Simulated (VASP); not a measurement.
# MgF2 (Sellaite): NMR shieldings, part 3 of 5

Wanted: the shieldings and field gradients at the nuclei of MgF2 (Sellaite). The cell is of the rutile type, one of the forms listed for this formula. The start is a cell from a database of measured crystal structures.

VASP 6.6.1, plane waves and PAW; the level of theory is named at each step.

So far. Step 2 (Ground state): The cell has a gap of 7.09 eV on this mesh and a pressure of +3.7 GPa, which holds the misfit of the given cell and coordinates with this functional, and any error of cutoff, mesh and data sets.

## Step 3: Shielding tensors (continued)

Level of this step: chemical shifts by linear response (GIPAW), PBE; plane waves and PAW (Mg, F) (VASP).

From OUTCAR (step 3):

```text
 Found     30 irreducible k-points:

   k-points           NKPTS =     30   k-points in BZ     NKDIM =     30   number of bands    NBANDS=     22

   ENCUT  =  560.0 eV  41.16 Ry    6.42 a.u.   8.92  8.92  5.89*2*pi/ulx,y,z

   NELECT =      32.0000    total number of electrons

  Total        1.4659840      1.4659840      1.5565180     -0.0000000      0.0000000      0.0000000
  in kB       35.9775680     35.9775680     38.1994162     -0.0000000      0.0000000      0.0000000
  external PRESSURE =      36.7181841 kB  Pullay stress =       0.0000000 kB

  energy-cutoff  :      560.00
  volume of cell :       65.28
      direct lattice vectors                 reciprocal lattice vectors
     4.625000000  0.000000000  0.000000000     0.216216216  0.000000000  0.000000000
     0.000000000  4.625000000  0.000000000     0.000000000  0.216216216  0.000000000
     0.000000000  0.000000000  3.052000000     0.000000000  0.000000000  0.327653997

 POSITION                                       TOTAL-FORCE (eV/Angst)
 -----------------------------------------------------------------------------------
      2.31250      2.31250      1.52600         0.000000      0.000000      0.000000
      0.00000      0.00000      0.00000         0.000000      0.000000      0.000000
      3.71387      0.91113      1.52600        -0.015001      0.015001     -0.000000
      3.22363      3.22363      0.00000         0.015001      0.015001     -0.000000
      0.91113      3.71387      1.52600         0.015001     -0.015001      0.000000
      1.40137      1.40137      0.00000        -0.015001     -0.015001      0.000000
 -----------------------------------------------------------------------------------
    total drift:                                0.000000     -0.000000     -0.000000

 Electric field gradients after diagonalization (V/A^2)
 (convention: |V_zz| > |V_xx| > |V_yy|)
----------------------------------------------------------------------
 ion       V_xx      V_yy      V_zz     asymmetry (V_yy - V_xx)/ V_zz
----------------------------------------------------------------------
   1      -4.821    -1.636     6.457       0.493
   2      -4.821    -1.636     6.457       0.493
   3      31.999    16.126   -48.125       0.330
   4      31.999    16.126   -48.125       0.330
   5      31.999    16.126   -48.125       0.330
   6      31.999    16.126   -48.125       0.330
----------------------------------------------------------------------

  ORBITAL MAGNETIC SUSCEPTIBILITY, excluding core contribution
 -------------------------------------------------------------
  Approximate magnetic susceptibility, pGv (10^-6 cm^3/mole)
     1        -31.846662          0.000000          0.000000
     2         -0.000000        -31.846662          0.000000
     3          0.000000          0.000000        -30.871607
 -------------------------------------------------------------
  Approximate magnetic susceptibility, vGv (10^-6 cm^3/mole)
     1        -35.076330         -0.000000          0.000000
     2         -0.000000        -35.076330          0.000000
     3          0.000000          0.000000        -33.595651

  CSA tensor (J. Mason, Solid State Nucl. Magn. Reson. 2, 285 (1993))
  for chemical shielding  (including the isotropic core contribution)

  BDIR labels direction of applied magnetic field (i.e. B0)
  For BDIR==1, B0 along x-axis, etc.
  Induced field listed along cartesian directions for each BDIR
 ------------------------------------------------------------------------------------------
                 EXCLUDING G=0 CONTRIBUTION              INCLUDING G=0 CONTRIBUTION
 ------------------------------------------------------------------------------------------
  ion  BDIR            X           Y           Z                X           Y           Z
          (   iso_shield        span        skew ) (   iso_shield        span        skew )
 ------------------------------------------------------------------------------------------
    1     1     566.2576     -4.3688      0.0000         574.7431     -4.3688      0.0000
          2      -4.3688    566.2576      0.0000          -4.3688    574.7431      0.0000
          3       0.0000      0.0000    574.7554           0.0000      0.0000    583.0331
          (     569.0902     12.8666     -0.3582 ) (     577.5064     12.6588     -0.3805 )

    2     1     566.2576      4.3688      0.0000         574.7431      4.3688      0.0000
          2       4.3688    566.2576      0.0000           4.3688    574.7431      0.0000
          3       0.0000      0.0000    574.7554           0.0000      0.0000    583.0331
          (     569.0902     12.8666     -0.3582 ) (     577.5064     12.6588     -0.3805 )

    3     1     354.5579    -17.2043      0.0000         363.0434    -17.2043      0.0000
          2     -17.2043    354.5579      0.0000         -17.2043    363.0434      0.0000
          3       0.0000      0.0000    352.0104           0.0000      0.0000    360.2881
          (     353.7088     34.4085      0.1481 ) (     362.1250     34.4085      0.1601 )

    4     1     354.5579     17.2043      0.0000         363.0434     17.2043      0.0000
          2      17.2043    354.5579      0.0000          17.2043    363.0434      0.0000
          3       0.0000      0.0000    352.0104           0.0000      0.0000    360.2881
          (     353.7088     34.4085      0.1481 ) (     362.1250     34.4085      0.1601 )

    5     1     354.5579    -17.2043      0.0000         363.0434    -17.2043      0.0000
          2     -17.2043    354.5579      0.0000         -17.2043    363.0434      0.0000
          3       0.0000      0.0000    352.0104           0.0000      0.0000    360.2881
          (     353.7088     34.4085      0.1481 ) (     362.1250     34.4085      0.1601 )

    6     1     354.5579     17.2043      0.0000         363.0434     17.2043      0.0000
          2      17.2043    354.5579      0.0000          17.2043    363.0434      0.0000
          3       0.0000      0.0000    352.0104           0.0000      0.0000    360.2881
          (     353.7088     34.4085      0.1481 ) (     362.1250     34.4085      0.1601 )
 ------------------------------------------------------------------------------------------

[... 5 parts as in an earlier step ...]

[... 2 further parts left out ...]
```

This step gave:

```yaml
fermi_energy: -1.150 eV
pressure: 3.672 GPa
```

Valence and core; the G = 0 term is that of a spherical sample. NMR shielding, by row:

```csv
atom,isotropic shielding (ppm),span (ppm),skew,isotropic shielding without the G = 0 term (ppm)
Mg1,577.5,12.66,-0.3805,569.1
Mg2,577.5,12.66,-0.3805,569.1
F3,362.1,34.41,0.1601,353.7
F4,362.1,34.41,0.1601,353.7
F5,362.1,34.41,0.1601,353.7
F6,362.1,34.41,0.1601,353.7
```

Electric field gradients, by row:

```
atom  Vxx (V/Å²)  Vyy (V/Å²)  Vzz (V/Å²)  asymmetry
 Mg1      -4.821      -1.636       6.457      0.493
 Mg2      -4.821      -1.636       6.457      0.493
  F3          32       16.13      -48.12       0.33
  F4          32       16.13      -48.12       0.33
  F5          32       16.13      -48.12       0.33
  F6          32       16.13      -48.12       0.33
```

Measured cost of this study's runs, whether or not they are used above (VASP, MgF2, 6 atoms), all on 2 MPI ranks of AMD EPYC 7R43 (Zen 3), shared host:

| run | level | k-mesh | cutoff | wall time |
| --- | --- | --- | --- | --- |
| SCF | PBE | 4×4×6 | 520 eV | 20 s |
| NMR shieldings and field gradients | PBE | 4×4×8 | 560 eV | 11 min |
| NMR shieldings and field gradients | LDA | 4×4×8 | 560 eV | 10 min |

(Part 3 of 5 ends here.)

[Lines on the potential files, build, host, timing and source positions are cut from VASP's logs without a mark.]

[Logs are printed without paths, hosts, clocks, repeated set-up lines and the standing remarks that a program may print on its own settings, such as how far it seeks lower states.]

[Hosts, paths, dates, database ids (printed as entryN), source tags and the programs' standing remarks are cut or masked in the printed files.]
